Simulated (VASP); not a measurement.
# Ca3SbP (Pm-3m) in VASP: notebook

Ca3SbP is run at these levels: PBEsol+D3(BJ), BLYP+D3(BJ), PBEsol; tasks: single point, relaxation of cell and atoms.

Everything below comes from runs of VASP 6.6.1. Logs are shortened: lines on timing, memory, paths and dates and some standing lists are left out, and cuts for length are marked.

### Step 1. The cell of the first run

Symmetry: Pm-3m, No. 221, cubic system. Conventional cell: a = 5.240 Å, b = 5.240 Å, c = 5.240 Å, α = 90.00°, β = 90.00°, γ = 90.00°. Ca (site symmetry 4/mmm) has 2 P at 2.62 Å within 3.5 Å. Sb (site symmetry m-3m) has 12 Ca at 3.71 Å and 8 P at 4.54 Å within 4.9 Å. P (site symmetry m-3m) has 6 Ca at 2.62 Å within 3.5 Å.

### Step 2. Single point, PBEsol+D3(BJ)

The input, INCAR:

```
SYSTEM = Ca3SbP
PREC = Accurate
ENCUT = 520
EDIFF = 1E-7
ISMEAR = 0
SIGMA = 0.01
LREAL = .FALSE.
LASPH = .TRUE.
NELM = 100
ALGO = Normal
ISIF = 2
LWAVE = .FALSE.
LCHARG = .FALSE.
GGA = PS
IVDW = 12
NBANDS = 28
```

The input, KPOINTS:

```
Automatic mesh
0
G
  4 4 4
  0 0 0
```

The input, POSCAR:

```
Ca3SbP
1.0
    5.2396900864      0.0000000000      0.0000000000
    0.0000000000      5.2396900864      0.0000000000
    0.0000000000      0.0000000000      5.2396900864
Ca Sb P
3 1 1
Direct
    0.0000000000      0.5000000000      0.5000000000
    0.5000000000      0.0000000000      0.5000000000
    0.5000000000      0.5000000000      0.0000000000
    0.0000000000      0.0000000000      0.0000000000
    0.5000000000      0.5000000000      0.5000000000
```

Potentials or basis: VASP PAW PBE potentials, release 64 (Ca_sv, Sb, P).

Launch:

```bash
cat potpaw_PBE.64/Ca_sv/POTCAR potpaw_PBE.64/Sb/POTCAR potpaw_PBE.64/P/POTCAR > POTCAR
mpirun -np 1 vasp_std > vasp.out
```

OUTCAR:

```text
SYSTEM = Ca3SbP
   PREC = Accurate
   ENCUT = 520
   EDIFF = 1E-7
   ISMEAR = 0
   LREAL = .FALSE.
   LASPH = .TRUE.
   NELM = 100
   ISIF = 2
   GGA = PS
   IVDW = 12
 IVDW          = 12

 ion  position               nearest neighbor table
   1  0.000  0.500  0.500-   5 2.62   5 2.62
   2  0.500  0.000  0.500-   5 2.62   5 2.62
   3  0.500  0.500  0.000-   5 2.62   5 2.62
   4  0.000  0.000  0.000-
   5  0.500  0.500  0.500-   1 2.62   2 2.62   3 2.62   3 2.62   2 2.62   1 2.62

  LATTYP: Found a simple cubic cell.
 ALAT       =     5.2396900864

  Lattice vectors:

 A1 = (   5.2396900864,   0.0000000000,   0.0000000000)
 A2 = (   0.0000000000,   5.2396900864,   0.0000000000)
 A3 = (   0.0000000000,   0.0000000000,   5.2396900864)

Analysis of symmetry for initial positions (statically):
=====================================================================
 Subroutine PRICEL returns:
 Original cell was already a primitive cell.

 Routine SETGRP: Setting up the symmetry group for a
 simple cubic supercell.

 Subroutine GETGRP returns: Found 48 space group operations
 (whereof 48 operations were pure point group operations)
 out of a pool of 48 trial point group operations.

The static configuration has the point symmetry O_h .

Analysis of symmetry for dynamics (positions and initial velocities):
=====================================================================
 Subroutine PRICEL returns:
 Original cell was already a primitive cell.

 Routine SETGRP: Setting up the symmetry group for a
 simple cubic supercell.

 Subroutine GETGRP returns: Found 48 space group operations
 (whereof 48 operations were pure point group operations)
 out of a pool of 48 trial point group operations.

The dynamic configuration has the point symmetry O_h .

 Subroutine INISYM returns: Found 48 space group operations
 (whereof 48 operations are pure point group operations),
 and found     1 'primitive' translations

----------------------------------------------------------------------------------------

                                     Primitive cell

  volume of cell :     143.8523

  direct lattice vectors                    reciprocal lattice vectors
     5.239690086  0.000000000  0.000000000     0.190850982  0.000000000  0.000000000
     0.000000000  5.239690086  0.000000000     0.000000000  0.190850982  0.000000000
[... 76 lines left out ...]
   EDIFF  = 0.1E-06   stopping-criterion for ELM
   LREAL  =      F    real-space projection
   EDIFFG = 0.1E-05   stopping-criterion for IOM
   NSW    =      0    number of steps for IOM
   IBRION =     -1    ionic relax: 0-MD 1-quasi-New 2-CG
   NFREE  =      0    steps in history (QN), initial steepest desc. (CG)
   ISIF   =      2    stress and relaxation
   ISYM   =      2    0-nonsym 1-usesym 2-fastsym
   POTIM  = 0.5000    time-step for ionic-motion
   TEBEG  =    0.0;   TEEND  =   0.0 temperature during run
   PSTRESS=    0.0 pullay stress
   NELECT =      40.0000    total number of electrons
   NUPDOWN=      -1.0000    fix difference up-down
   EMIN   =  10.00;   EMAX   =-10.00  energy-range for DOS
   EFERMI =   0.00;   METHOD = LEGACY
   ISMEAR =     0;   SIGMA  =   0.01  broadening in eV -4-tet -1-fermi 0-gaus
   EFERMI_NEDOS =   21; number of points for ismear=-14 and -15
   IALGO  =     38    algorithm
   IMIX   =      4    mixing-type and parameters
     AMIX     =   0.40;   BMIX     =  1.00
     AMIX_MAG =   1.60;   BMIX_MAG =  1.00
  volume/ion in A,a.u.               =      28.77       194.15
  Fermi-wavevector in a.u.,A,eV,Ry     =   1.068536  2.019241 15.534718  1.141770
  Thomas-Fermi vector in A             =   2.204187
   LORBIT       =      0    0 simple, 1 ext, 2 COOP (PROOUT), +10 PAW based schemes
   GGA     = PS    functional components
   LHFCALC =     F    Hartree Fock is set to
   AEXX    =    0.0000 exact exchange contribution
   IVDW    =    12    specifies the selected vdW correction
   LEPSILON=     F    determine dielectric tensor
   LRPA    =     F    only Hartree local field effects (RPA)
 non-spin polarized calculation
 Gauss-broadening in eV      SIGMA  =   0.01
  energy-cutoff  :      520.00
  volume of cell :      143.85
 maximum number of plane-waves:      3912
 NGX is ok and might be reduce to    40
   NGX = 19   NGY = 19   NGZ = 19

 number of electron      40.0000005 magnetization

 Free energy of the ion-electron system (eV)
  ---------------------------------------------------
  ext. energy  EPLUGINS =         0.00000000
  ---------------------------------------------------
  free energy    TOTEN  =       -21.62530730 eV

  energy without entropy =      -21.62530730  energy(sigma->0) =      -21.62530730

 E-fermi :   4.0149     XC(G=0):  -8.9972

 val. band max:        3.8733220357   @ k =   0.0000   0.0000   0.0000
 cond. band min:       4.3811361303   @ k =   0.0000   0.0000   0.0000
 fundamental gap:      0.5078140946
 Fermi energy:         4.0148538956

 k-point     1 :       0.0000    0.0000    0.0000
  band No.  band energies     occupation
      1     -36.9062      2.00000
      2     -36.8725      2.00000
      3     -36.8725      2.00000
      4     -18.1336      2.00000
      5     -18.1336      2.00000
      6     -18.1336      2.00000
[... 299 lines left out ...]
     27       6.8120      0.00000
     28       7.9839      0.00000

------------------------ aborting loop because EDIFF is reached ----------------------------------------

 Edisp (eV)   -1.69897

 E8    (eV) :    -1.1844

  FORCE on cell =-STRESS in cart. coord.  units (eV):
  Direction    XX          YY          ZZ          XY          YZ          ZX
  --------------------------------------------------------------------------------------
  -------------------------------------------------------------------------------------
  Total       0.15948     0.15948     0.15948     0.00000     0.00000     0.00000
  in kB       1.77621     1.77621     1.77621     0.00000     0.00000     0.00000
  external pressure =        1.78 kB  Pullay stress =        0.00 kB

 VOLUME and BASIS-vectors are now :
 -----------------------------------------------------------------------------
  energy-cutoff  :      520.00
  volume of cell :      143.85
      direct lattice vectors                 reciprocal lattice vectors
     5.239690086  0.000000000  0.000000000     0.190850982  0.000000000  0.000000000
     0.000000000  5.239690086  0.000000000     0.000000000  0.190850982  0.000000000
     0.000000000  0.000000000  5.239690086     0.000000000  0.000000000  0.190850982

 POSITION                                       TOTAL-FORCE (eV/Angst)
 -----------------------------------------------------------------------------------
      0.00000      2.61985      2.61985         0.000000      0.000000      0.000000
      2.61985      0.00000      2.61985         0.000000      0.000000      0.000000
      2.61985      2.61985      0.00000         0.000000      0.000000      0.000000
      0.00000      0.00000      0.00000         0.000000      0.000000      0.000000
      2.61985      2.61985      2.61985         0.000000      0.000000      0.000000
 -----------------------------------------------------------------------------------
    total drift:                               -0.000000     -0.000000     -0.000000

  FREE ENERGIE OF THE ION-ELECTRON SYSTEM (eV)
  ---------------------------------------------------
  free  energy   TOTEN  =       -23.3242761550 eV

  energy  without entropy=      -23.3242761550  energy(sigma->0) =      -23.32427615
```

OSZICAR:

```text
N       E                     dE             d eps       ncg     rms          rms(c)
DAV:   1     0.362600507193E+03    0.36260E+03   -0.18710E+04   568   0.129E+03
DAV:   2     0.224817102933E+01   -0.36035E+03   -0.35332E+03   612   0.377E+02
DAV:   3    -0.212447899273E+02   -0.23493E+02   -0.23361E+02   912   0.771E+01
DAV:   4    -0.231493897159E+02   -0.19046E+01   -0.18991E+01   968   0.191E+01
DAV:   5    -0.232311447079E+02   -0.81755E-01   -0.81741E-01   856   0.342E+00    0.767E+00
DAV:   6    -0.218102461235E+02    0.14209E+01   -0.32447E+00   640   0.560E+00    0.474E+00
DAV:   7    -0.216290696217E+02    0.18118E+00   -0.14663E+00   728   0.437E+00    0.194E+00
DAV:   8    -0.216330996894E+02   -0.40301E-02   -0.40134E-01   728   0.232E+00    0.532E-01
DAV:   9    -0.216251667230E+02    0.79330E-02   -0.45007E-02   692   0.750E-01    0.252E-01
DAV:  10    -0.216252158235E+02   -0.49101E-04   -0.15696E-02   808   0.362E-01    0.168E-01
DAV:  11    -0.216253322201E+02   -0.11640E-03   -0.28853E-03   660   0.195E-01    0.593E-02
DAV:  12    -0.216253181942E+02    0.14026E-04   -0.48996E-04   656   0.869E-02    0.183E-02
DAV:  13    -0.216253070126E+02    0.11182E-04   -0.10937E-04   828   0.439E-02    0.117E-02
DAV:  14    -0.216253077626E+02   -0.75003E-06   -0.76542E-06   816   0.125E-02    0.489E-03
DAV:  15    -0.216253072195E+02    0.54317E-06   -0.99040E-07   660   0.362E-03    0.218E-03
DAV:  16    -0.216253072993E+02   -0.79787E-07   -0.71127E-07   556   0.284E-03
   1 F= -.23324276E+02 E0= -.23324276E+02  d E =-.267717E-90
```

stdout:

```text
POSCAR found type information on POSCAR CaSbP
 POSCAR found :  3 types and       5 ions
 scaLAPACK will be used
 -----------------------------------------------------------------------------
|                                                                             |
|                                                                             |
|     You enforced a specific xc type in the INCAR file but a different       |
|     I HOPE YOU KNOW WHAT YOU ARE DOING!                                     |
|                                                                             |
 -----------------------------------------------------------------------------

 LDA part: xc-table for (Slater+PW92), standard interpolation
 POSCAR, INCAR and KPOINTS ok, starting setup
 FFT: planning ... GRIDC
 FFT: planning ... GRID_SOFT
 FFT: planning ... GRID
 WAVECAR not read
 entering main loop
```

Wall time 45 s (1 thread of Intel Xeon Platinum 8488C (Sapphire Rapids), shared host); peak memory 0.26 GiB.

Results:

```yaml
Free_energy: -23.3243 eV
Pressure: 0.2 GPa
Band_gap_on_the_k_mesh: 0.51 eV
Dispersion_energy_per_atom: -0.340 eV
```

Caveat: the PAW data sets were made with another functional, which shifts forces and pressure a little; spin-orbit coupling is left out, which moves the levels of the heavy elements.

(Part 1 of 2 ends here.)
